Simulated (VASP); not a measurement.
## A VASP study of YNiC2 (rev-vdW-DF2 + U): structure first, properties next

Aim: relax YNiC2 with rev-vdW-DF2 + U, compute its properties on that cell and hold them against experiment. The steps: magnetic order: ferromagnetic, magnetic order: antiferromagnetic, q = (0, 0, 1/2), magnetic order: antiferromagnetic, q = (1/2, 1/2, 1/2), magnetic order: antiferromagnetic, q = (1/2, 1/2, 0), the orders side by side, full relaxation (rev-vdW-DF2 + U), second relaxation, single point with fields (rev-vdW-DF2 + U), band structure (rev-vdW-DF2 + U), total and projected DOS (rev-vdW-DF2 + U), vibrations at Γ (rev-vdW-DF2 + U) and total energy, forces and stress (rev-vdW-DF2 + U), changed input. The start is a computed cell from the Materials Project.

Calculated with VASP 6.6.1; rev-vdW-DF2, DFT+U (Ni d 5 eV), spin-polarised from a ferromagnetic start (one magnetic atom a cell); plane waves and PAW (Y_sv, Ni, C), in the first sound run; inputs show where later runs differ.

The experiments to compare with:

For YNiC2, orthorhombic CeNiC2-type (arc-melted and annealed at 900 C), “Charge density wave and large non-saturating magnetoresistance in YNiC2 and LuNiC2” (2019, arxiv:1905.02919) gives, by powder XRD, LeBail refinement: lattice constant a (a, Amm2 setting) 3.5733 ± 0.0001 Å [measurement temperature not stated; if room temperature, sample is below its CDW …]; lattice constant b (b, Amm2 setting) 4.5082 ± 0.0001 Å [measurement temperature not stated; if room temperature, sample is below its CDW …]; lattice constant c (c, Amm2 setting) 6.0351 ± 0.0001 Å [measurement temperature not stated; if room temperature, sample is below its CDW …].

This is a report of a sequence of runs, with most program output left out.

### 1. Set-up

It takes space group Amm2 (No. 38, orthorhombic). The conventional cell has a = 3.611 Å, b = 4.486 Å, c = 5.982 Å, α = 90.00°, β = 90.00°, γ = 90.00°. Nearest to Y lie 8 C at 2.64 to 2.67 Å and 6 Ni at 2.95 Å. Nearest to Ni lie 4 C at 1.93 to 1.98 Å and 6 Y at 2.95 Å. Nearest to C lie 1 C at 1.37 Å and 2 Ni at 1.93 to 1.98 Å and 4 Y at 2.64 to 2.67 Å. Farther neighbours are not listed.

Coordinates:

```xyz
4
Lattice="3.6105 0.0000 0.0000 0.0000 2.2428 2.9912 0.0000 -2.2428 2.9912" Properties=species:S:1:pos:R:3 pbc="T T T"
Y     0.0000    0.0000    0.0188
Ni    1.8053    0.0000    3.6698
C     1.8053    0.6846    1.8140
C     1.8053   -0.6846    1.8140
```

### 2. Magnetic order: ferromagnetic

The properties of a magnet depend on its order, so a few collinear patterns are compared first on the cell as listed, beginning with all moments parallel. rev-vdW-DF2 revises the exchange of vdW-DF2 for solids. LUSE_VDW switches on a nonlocal correlation term for dispersion. A Hubbard U penalises fractional filling of the localised shell, which semilocal functionals favour.

INCAR reads:

```
SYSTEM = YNiC2
PREC = Accurate
ENCUT = 520
EDIFF = 1E-06
NELM = 100
ISMEAR = 0
SIGMA = 0.05
LREAL = .FALSE.
ALGO = Normal
GGA = MK
AGGAC = 0
LUSE_VDW = .TRUE.
PARAM1 = 0.1234
PARAM2 = 0.711357
ZAB_VDW = -1.8867
LASPH = .TRUE.
NBANDS = 23
ISPIN = 2
MAGMOM = 0 1 0 0
LDAU = .TRUE.
LDAUTYPE = 2
LDAUL = -1 2 -1
LDAUU = 0 5 0
LDAUJ = 0 0 0
LDAUPRINT = 1
LMAXMIX = 4
LORBIT = 11
LWAVE = .FALSE.
LCHARG = .FALSE.
KPAR = 8
ISIF = 2
```

POSCAR reads:

```
YNiC2
1.0
    3.6105177600      0.0000000000      0.0000000000
    0.0000000000      2.2427958100      2.9912346600
    0.0000000000     -2.2427958100      2.9912346600
Y Ni C
1 1 2
Direct
    0.0000000000      0.0031364700      0.0031364700
    0.5000000000      0.6134320900      0.6134320900
    0.5000000000      0.4558403800      0.1505910600
    0.5000000000      0.1505910600      0.4558403800
```

KPOINTS reads:

```
Automatic mesh
0
Gamma
6 6 6
0 0 0
```

The projector-augmented-wave data sets are Y_sv, Ni and C (PBE family, release 64).

Run with:

```
mpirun -np 8 vasp_std
```

The job ended after 72 s (8 MPI ranks of AMD EPYC 7R43, shared host; peak memory 3 GiB; 9.3 min of CPU time).

The k-mesh is coarse for a metal. A U on the itinerant d states of such a compound is hard to justify; it moves the bands at the Fermi level. The PAW data sets were made with PBE, which is usual practice but a small mismatch for other functionals. At this level the cell is under a tension of 3.7 GPa, so at these settings it is away from equilibrium.

Numbers from this step:

| Quantity | Value |
| --- | --- |
| SCF cycles | 16 |
| electrons | 29 |
| bands | 23 |
| irreducible k-points | 52 |
| symmetry operations | 4 |
| free energy (TOTEN) | -22.78 eV |
| energy at zero smearing | -22.78 eV |
| Fermi energy | 6.657 eV |
| pressure | -3.710 GPa |
| metallic | yes |

The spin moment in the PAW sphere vanishes on all atoms.

Force by atom:

```csv
atom,x (eV/Å),y (eV/Å),z (eV/Å),size
Y1,0.000,0.000,-0.030,0.030
Ni2,0.000,0.000,-0.229,0.229
C3,0.000,-0.020,0.129,0.131
C4,0.000,0.020,0.129,0.131
```

The moments fall under 0.1 μB, and the mesh shows no gap.

### 3. Magnetic order: antiferromagnetic, q = (0, 0, 1/2)

This step: rev-vdW-DF2, DFT+U (Ni d 5 eV), spin-polarised from an antiferromagnetic start; plane waves and PAW (Y_sv, Ni, C) (VASP 6.6.1).

System of this step: YNiC2. It takes space group Amm2 (No. 38, orthorhombic). Conventional cell: a = 3.611 Å, b = 4.486 Å, c = 5.982 Å, α = 90.00°, β = 90.00°, γ = 90.00°. Nearest to Y lie 8 C at 2.64 to 2.67 Å and 6 Ni at 2.95 Å. Ni has 4 C at 1.93 to 1.98 Å and 6 Y at 2.95 Å nearest. Nearest to C lie 1 C at 1.37 Å and 2 Ni at 1.93 to 1.98 Å and 4 Y at 2.64 to 2.67 Å. C has 1 C at 1.37 Å and 2 Ni at 1.93 to 1.98 Å and 4 Y at 2.64 to 2.67 Å nearest. Farther neighbours are not listed.

Next, a pattern with opposite moments, which needs a doubled cell; q is given in the reciprocal vectors of the primitive cell.

INCAR, as its differences from that of step 2:

```diff
@@ -16,5 +16,5 @@
 LASPH = .TRUE.
-NBANDS = 23
+NBANDS = 41
 ISPIN = 2
-MAGMOM = 0 1 0 0
+MAGMOM = 0 0 1 -1 0 0 0 0
 LDAU = .TRUE.
```

POSCAR reads:

```
YNiC2
1.0
    3.6105177600      0.0000000000      0.0000000000
    0.0000000000      2.2427958100      2.9912346600
    0.0000000000     -4.4855916200      5.9824693200
Y Ni C
2 2 4
Direct
    0.0000000000      0.0031364700      0.0015682350
    0.0000000000      0.0031364700      0.5015682350
    0.5000000000      0.6134320900      0.3067160450
    0.5000000000      0.6134320900      0.8067160450
    0.5000000000      0.4558403800      0.0752955300
    0.5000000000      0.4558403800      0.5752955300
    0.5000000000      0.1505910600      0.2279201900
    0.5000000000      0.1505910600      0.7279201900
```

KPOINTS reads:

```
Automatic mesh
0
Gamma
6 6 3
0 0 0
```

Run with:

```
mpirun -np 8 vasp_std
```

Elapsed: 2.8 min, on 8 MPI ranks; peak memory 5.2 GiB.

Numbers from this step:

* SCF cycles: 17
* electrons: 58
* bands: 41
* irreducible k-points: 40
* symmetry operations: 2
* free energy (TOTEN): -45.56 eV
* energy at zero smearing: -45.55 eV
* pressure: -3.709 GPa

The spin moment in the PAW sphere vanishes on all atoms.

Force by atom:

```csv
atom,x (eV/Å),y (eV/Å),z (eV/Å),size
Y1,0.000,0.000,-0.030,0.030
Y2,0.000,0.000,-0.030,0.030
Ni3,0.000,0.000,-0.229,0.229
Ni4,0.000,0.000,-0.229,0.229
C5,0.000,-0.019,0.129,0.131
C6,0.000,-0.019,0.129,0.131
C7,0.000,0.019,0.129,0.131
C8,0.000,0.019,0.129,0.131
```

The energy lies -0.0 meV an atom from the first pattern, a difference of sampling, since both runs hold the same state. The moments fall under 0.1 μB, and the mesh shows no gap.

### 4. Magnetic order: antiferromagnetic, q = (1/2, 1/2, 1/2)

INCAR is that of step 3.

POSCAR reads:

```
YNiC2
1.0
    0.0000000000      4.4855916200      0.0000000000
   -3.6105177600     -2.2427958100     -2.9912346600
   -3.6105177600     -2.2427958100      2.9912346600
Y Ni C
2 2 4
Direct
    0.0000000000      0.9968635300      0.0031364700
    0.5000000000      0.4968635300      0.5031364700
    0.7500000000      0.1365679100      0.3634320900
    0.2500000000      0.6365679100      0.8634320900
    0.9026246600      0.4467842800      0.0532157200
    0.4026246600      0.9467842800      0.5532157200
    0.5973753400      0.4467842800      0.0532157200
    0.0973753400      0.9467842800      0.5532157200
```

KPOINTS reads:

```
Automatic mesh
0
Gamma
6 6 6
0 0 0
```

Run with:

```
mpirun -np 8 vasp_std
```

Run time: 3.7 min. Hardware: 8 MPI ranks; peak memory 5.8 GiB.

This step gave:

```
irreducible k-points    : 46
symmetry operations     : 4
free energy (TOTEN)     : -45.57 eV
energy at zero smearing : -45.56 eV
Fermi energy            : 6.625 eV
pressure                : -3.715 GPa
```

Force by atom:

```csv
atom,x (eV/Å),y (eV/Å),z (eV/Å),size
Y1,0.000,0.000,-0.022,0.022
Y2,0.000,0.000,-0.022,0.022
Ni3,0.000,0.000,-0.196,0.196
Ni4,0.000,0.000,-0.196,0.196
C5,0.000,-0.002,0.109,0.109
C6,0.000,-0.002,0.109,0.109
C7,0.000,0.002,0.109,0.109
C8,0.000,0.002,0.109,0.109
```

The energy lies -1.4 meV an atom from the first pattern, a difference of sampling, since both runs hold the same state. The moments fall under 0.1 μB, and the mesh shows no gap.

### 5. Magnetic order: antiferromagnetic, q = (1/2, 1/2, 0)

INCAR is that of step 4.

POSCAR reads:

```
YNiC2
1.0
    7.2210355200      0.0000000000      0.0000000000
    3.6105177600      2.2427958100      2.9912346600
    0.0000000000     -2.2427958100      2.9912346600
Y Ni C
2 2 4
Direct
    0.9984317650      0.0031364700      0.0031364700
    0.4984317650      0.0031364700      0.0031364700
    0.9432839550      0.6134320900      0.6134320900
    0.4432839550      0.6134320900      0.6134320900
    0.0220798100      0.4558403800      0.1505910600
    0.5220798100      0.4558403800      0.1505910600
    0.1747044700      0.1505910600      0.4558403800
    0.6747044700      0.1505910600      0.4558403800
```

KPOINTS is that of step 4.

Run with:

```
mpirun -np 8 vasp_std
```

Wall time 4.6 min (8 MPI ranks); peak memory 7 GiB.

This step gave:

```yaml
scf_cycles: 18
irreducible_k_points: 68
symmetry_operations: 2
free_energy_toten: -45.56 eV
fermi_energy: 6.635 eV
pressure: -3.668 GPa
```

Force by atom:

```csv
atom,x (eV/Å),y (eV/Å),z (eV/Å),size
Y1,0.000,-0.001,-0.017,0.017
Y2,0.000,-0.001,-0.017,0.017
Ni3,0.000,0.009,-0.203,0.203
Ni4,0.000,0.009,-0.203,0.203
C5,0.000,-0.028,0.104,0.108
C6,0.000,-0.028,0.104,0.108
C7,0.000,0.021,0.115,0.117
C8,0.000,0.021,0.115,0.117
```

The energy lies -0.6 meV an atom from the first pattern, a difference of sampling, since both runs hold the same state. The moments fall under 0.1 μB, and the mesh shows no gap.

### 6. The orders side by side

This step: collinear orders at rev-vdW-DF2, DFT+U (Ni d 5 eV); plane waves and PAW (VASP 6.6.1).

No new run; the numbers come from the runs before.

Patterns, by row:

```csv
start,atoms,energy less that of the first (meV/atom),largest site moment (μB),end state
ferromagnetic,4,0,0,non-magnetic
"antiferromagnetic, q = (0, 0, 1/2)",8,0,0,non-magnetic
"antiferromagnetic, q = (1/2, 1/2, 1/2)",8,-1.4,0,non-magnetic
"antiferromagnetic, q = (1/2, 1/2, 0)",8,-0.6,0,non-magnetic
```

All patterns lost their moments. Runs that ended non-magnetic differ by up to 1.4 meV an atom among themselves, which is the error from the unlike meshes of the cells. The session goes on with moments started at or near zero.

### 7. Full relaxation (rev-vdW-DF2 + U)

This step: rev-vdW-DF2, DFT+U (Ni d 5 eV), zero-moment start; plane waves and PAW (Y_sv, Ni, C) (VASP 6.6.1).

System of this step: YNiC2. Symmetry: Amm2, No. 38, orthorhombic system. Conventional cell: a = 3.611 Å, b = 4.486 Å, c = 5.982 Å, α = 90.00°, β = 90.00°, γ = 90.00°. Y has 8 C at 2.64 to 2.67 Å and 6 Ni at 2.95 Å nearest. Nearest to Ni lie 4 C at 1.93 to 1.98 Å and 6 Y at 2.95 Å. Nearest to C lie 1 C at 1.37 Å and 2 Ni at 1.93 to 1.98 Å and 4 Y at 2.64 to 2.67 Å. Farther neighbours are not listed.

The start need not lie at this functional's minimum. ISIF = 3 frees volume, shape and positions, and EDIFFG sets the threshold on forces and stress at which the search stops.

INCAR, as its differences from that of step 5:

```diff
@@ -16,5 +16,5 @@
 LASPH = .TRUE.
-NBANDS = 41
+NBANDS = 22
 ISPIN = 2
-MAGMOM = 0 0 1 -1 0 0 0 0
+MAGMOM = 0 0 -0 -0
 LDAU = .TRUE.
@@ -30,2 +30,5 @@
 KPAR = 8
-ISIF = 2
+IBRION = 2
+NSW = 60
+ISIF = 3
+EDIFFG = -0.01
```

POSCAR reads:

```
YNiC2
1.0
    3.6105177600      0.0000000000      0.0000000000
    0.0000000000      2.2427958100      2.9912346600
    0.0000000000     -2.2427958100      2.9912346600
Y Ni C
1 1 2
Direct
    0.0000000000      0.0031364700      0.0031364700
    0.5000000000      0.6134320900      0.6134320900
    0.5000000000      0.4558403800      0.1505910600
    0.5000000000      0.1505910600      0.4558403800
```

KPOINTS reads:

```
Automatic mesh
0
Gamma
7 8 8
0 0 0
```

Run with:

```
mpirun -np 8 vasp_std
```

Elapsed: 9.4 min, on 8 MPI ranks; peak memory 3.8 GiB.

This run allows spin, but its moments start at zero, where symmetry between the spins tends to hold them, although Ni can carry a moment. Its electron count is odd, so without a moment it is a metal by construction. The run keeps the 4 symmetry operations of its start, so it cannot find a distortion of lower symmetry.

Step by step:

```csv
step,energy less that of the first step (eV),largest force (eV/Å),pressure (GPa),volume (Å³)
1,0.0000,0.2064,-3.64,48.44
2,-0.0062,0.6237,3.52,46.54
3,-0.0143,0.3463,0.34,47.34
4,-0.0067,0.8471,0.26,46.81
5,-0.0173,0.1016,0.21,47.16
6,-0.0187,0.0196,0.15,47.17
7,-0.0187,0.0349,0.04,47.17
8,-0.0188,0.0174,-0.08,47.19
9,-0.0188,0.0185,-0.17,47.19
10,-0.0188,0.0591,0.22,47.13
11,-0.0189,0.0114,0.05,47.17
12,-0.0189,0.0112,-0.02,47.17
13,-0.0189,0.0112,0.12,47.17
14,-0.0189,0.0107,-0.10,47.17
15,-0.0189,0.0113,0.00,47.17
16,-0.0189,0.0050,0.06,47.17
```

```csv
"conventional cell, symmetrised",before,after,change
a (Å),3.611,3.545,-1.8 %
b (Å),4.486,4.470,-0.4 %
c (Å),5.982,5.954,-0.5 %
volume (Å³/atom),12.11,11.79,-2.6 %
```

The atoms that moved most (Å, as changes of fractional coordinates times the final cell):

```csv
atom,dx,dy,dz,length
Ni2,0.000,0.000,-0.011,0.011
C3,0.000,0.003,0.006,0.007
C4,0.000,-0.003,0.006,0.007
```

The relaxed structure:

```xyz
4
Lattice="3.5450 0.0000 0.0000 0.0000 2.2349 2.9770 0.0000 -2.2349 2.9770" Properties=species:S:1:pos:R:3 pbc="T T T"
Y     0.0000    0.0000    0.0173
Ni    1.7725    0.0000    3.6413
C     1.7725    0.6853    1.8116
C     1.7725   -0.6853    1.8116
```

Numbers from this step:

- electrons: 29
- bands: 22
- irreducible k-points: 84
- symmetry operations: 4
- free energy (TOTEN): -22.80 eV
- energy at zero smearing: -22.80 eV
- Fermi energy: 6.884 eV
- pressure: 0.05797 GPa
- SCF cycles over all ionic steps: 100

It ends with a largest force of 0.005 eV/Å and a pressure of 0.06 GPa.

### 8. Second relaxation

A relaxation keeps the plane waves of the cell it began with, so it is repeated from the new cell, on a basis made for it. The mesh changes with the cell too.

INCAR is that of step 7.

POSCAR reads:

```
YNiC2
1.0
    3.5450203805      0.0000000000      0.0000000000
    0.0000000000      2.2349354913      2.9770031447
    0.0000000000     -2.2349354913      2.9770031447
Y Ni C
1 1 2
Direct
    0.0000000000      0.0029092732      0.0029092732
    0.5000000000      0.6115651272      0.6115651272
    0.5000000000      0.4575730890      0.1509525106
    0.5000000000      0.1509525106      0.4575730890
```

KPOINTS reads:

```
Automatic mesh
0
Gamma
8 8 8
0 0 0
```

Run with:

```
mpirun -np 8 vasp_std
```

The job ended after 3.8 min (8 MPI ranks; peak memory 3.8 GiB).

Step by step:

```csv
step,energy less that of the first step (eV),largest force (eV/Å),pressure (GPa),volume (Å³)
1,0.0000,0.0358,0.08,47.17
2,-0.0001,0.0351,-0.04,47.21
3,-0.0001,0.0355,-0.02,47.21
4,-0.0001,0.0814,0.14,47.23
5,-0.0002,0.0083,-0.01,47.22
```

```csv
"conventional cell, symmetrised",before,after,change
a (Å),3.545,3.551,+0.2 %
b (Å),4.470,4.466,-0.1 %
c (Å),5.954,5.954,+0.0 %
volume (Å³/atom),11.79,11.80,+0.1 %
```

Final coordinates:

```
Y Ni C
1.0
     3.55128    0.00000    0.00000
     0.00000    2.23315    2.97704
     0.00000   -2.23315    2.97704
Y Ni C
1 1 2
Direct
  0.00000 0.00291 0.00291
  0.50000 0.61188 0.61188
  0.50000 0.45746 0.15075
  0.50000 0.15075 0.45746
```

Numbers from this step:

| Item | Value |
| --- | --- |
| irreducible k-points | 105 |
| free energy (TOTEN) | -22.79 eV |
| energy at zero smearing | -22.79 eV |
| Fermi energy | 6.826 eV |
| pressure | -0.01192 GPa |
| SCF cycles over all ionic steps | 36 |

It ends with a largest force of 0.008 eV/Å and a pressure of -0.01 GPa. The volume moved by only 0.10 %, so the volume is settled.

### 9. Single point with fields (rev-vdW-DF2 + U)

A single point on the relaxed cell gives a clean self-consistent state, with density, ELF and potential written out.

INCAR, as its differences from that of step 8:

```diff
@@ -28,7 +28,5 @@
 LWAVE = .FALSE.
-LCHARG = .FALSE.
-KPAR = 8
-IBRION = 2
-NSW = 60
-ISIF = 3
-EDIFFG = -0.01
+LCHARG = .TRUE.
+ISIF = 2
+LELF = .TRUE.
+LVHAR = .TRUE.
```

POSCAR reads:

```
YNiC2
1.0
    3.5512842916      0.0000000000      0.0000000000
    0.0000000000      2.2331535195      2.9770357815
    0.0000000000     -2.2331535195      2.9770357815
Y Ni C
1 1 2
Direct
    0.0000000000      0.0029138797      0.0029138797
    0.5000000000      0.6118816285      0.6118816285
    0.5000000000      0.4574592388      0.1507452529
    0.5000000000      0.1507452529      0.4574592388
```

KPOINTS is that of step 8.

Run with:

```
mpirun -np 8 vasp_std
```

Elapsed: 92 s, on 8 MPI ranks; peak memory 1.8 GiB; 12 min of CPU time.

With spin, VASP writes an ELF for each channel.

This step gave:

```
SCF cycles : 16
bands      : 24
pressure   : 0.03899 GPa
```

Valence electrons inside each PAW sphere by angular momentum. Sphere charges, by row:

```csv
atom,s (e),p (e),d (e),f (e),tot (e)
Y1,2.174,6.437,1.053,0.072,9.737
Ni2,0.519,0.716,8.713,0,9.948
C3,0.871,1.603,0,0,2.474
C4,0.871,1.603,0,0,2.474
```

ELF of up spins in the bc plane of the conventional cell at fractional x = 0.500, with atoms of Ni and C within 0.2 Å of it. It is the smooth field of the valence electrons, not physical close to the nuclei.

Ten even steps from '0' (0.00) to '9' (0.86), each cell a mean:
```
02577633477631
13798776789852
24894389527973
23893189406962
12597589758831
00368777777410
00235544454200
00223211222210
01343100124321
34776310257763
67898521379877
95279732489438
94069622389318
97588311259758
77774100036877
44542000023554
12222100022321
01243210134310
```
Columns run along b (4.5 Å), rows up along c (6.0 Å), edges of the conventional cell, whose origin can differ from the input's. Atoms in or near the plane, at fractional coordinates: Ni at (0.50, 0.11), Ni at (0.00, 0.61), C at (0.15, 0.30), C at (0.65, 0.80), C at (0.85, 0.30), C at (0.35, 0.80).

Electrostatic potential energy in the bc plane of the conventional cell at fractional x = 0.500, with atoms of Ni and C within 0.2 Å of it. With pseudopotentials it is smooth inside the atoms' cores, unlike the true potential.

Values in eV, 18 rows by 14 columns, each cell a mean:
```
  0   0   1   0  -3  -6  -9 -10  -8  -4  -1   0   0   0
  0   1  -1  -6 -22 -25 -12  -8 -19 -26 -14  -2   0   1
  1   1  -3 -27 -41 -38 -37 -22 -44 -35 -42 -10   0   1
 -2  -2  -4 -34 -27 -19 -43 -29 -39 -11 -43 -14  -2  -2
-19 -12  -6 -18 -41 -43 -25 -13 -38 -43 -32  -8  -8 -16
-67 -42 -13  -5  -8  -9  -4  -3  -7 -10  -6  -7 -25 -58
-79 -68 -21  -4  -1  -1   0   0   0  -1  -1  -9 -43 -79
-79 -59 -17  -2   1   0   0   0   0   1   0  -7 -35 -75
-39 -23  -7   0   1   0   0  -1   0   1   0  -3 -14 -33
-10  -8  -4  -1   0   0   0   0   0   1   0  -3  -6  -9
 -8 -19 -26 -14  -2   0   1   0   1  -1  -6 -22 -25 -12
-22 -44 -35 -42 -10   0   1   1   1  -3 -27 -41 -38 -37
-29 -39 -11 -43 -14  -2  -2  -2  -2  -4 -34 -27 -19 -43
-13 -38 -43 -32  -8  -8 -16 -19 -12  -6 -18 -41 -43 -25
 -3  -7 -10  -6  -7 -25 -58 -67 -42 -13  -5  -8  -9  -4
  0   0  -1  -1  -9 -43 -79 -79 -68 -21  -4  -1  -1   0
  0   0   1   0  -7 -35 -75 -79 -59 -17  -2   1   0   0
 -1   0   1   0  -3 -14 -33 -39 -23  -7   0   1   0   0
```
Columns run along b (4.5 Å; values clipped at the 3rd and 97th percentile), rows up along c (6.0 Å), edges of the conventional cell, whose origin can differ from the input's. Atoms in or near the plane, at fractional coordinates: Ni at (0.50, 0.11), Ni at (0.00, 0.61), C at (0.15, 0.30), C at (0.65, 0.80), C at (0.85, 0.30), C at (0.35, 0.80).

Valence density in the bc plane of the conventional cell at fractional x = 0.500, with atoms of Ni and C within 0.2 Å of it. It is the smooth field of the valence electrons, not physical close to the nuclei.

Ten steps, logarithmic in the rise over the least value, from '_' (0 e/Å³) to '@' (12 e/Å³), each cell a mean:
```
____..::------==------::..__
__..::--==============--..__
..::--++++++++++++++++==::..
::::--++++++******++++==--::
++==--==++++++++++++++==--==
%%**==--==--------====--++%%
@@%%++--::::....::::::--##@@
@@%%==::....______..::--**%%
**++--::..________....::==**
==------::..______..::------
========--..____..::--======
++++++++==::....::--++++++++
****++++==--::::::--++++++**
++++++++==--==++==--==++++++
----====--++%%%%**==--==----
..::::::--##@@@@%%++--::::..
____..::--**%%@@%%==::....__
____....::==****++--::..____
```
Columns run along b (4.5 Å), rows up along c (6.0 Å), edges of the conventional cell, whose origin can differ from the input's. Atoms in or near the plane, at fractional coordinates: Ni at (0.50, 0.11), Ni at (0.00, 0.61), C at (0.15, 0.30), C at (0.65, 0.80), C at (0.85, 0.30), C at (0.35, 0.80).

In this run the pressure is 0.04 GPa, small enough to go on.

(Part 1 of 2 ends here.)

[Lines on the potential files, build, host, timing and source positions are cut from VASP's logs without a mark.]

[Logs are printed without paths, hosts, clocks, repeated set-up lines and the standing remarks that a program may print on its own settings, such as how far it seeks lower states.]

[Hosts, paths, dates, database ids (printed as entryN), source tags and the programs' standing remarks are cut or masked in the printed files.]

[A measured line is paired with the nearest computed mode of its activity, which favours agreement.]

[In band tables of VASP the shares of atoms and orbitals are scaled to a sum of 1 inside the atoms' spheres.]
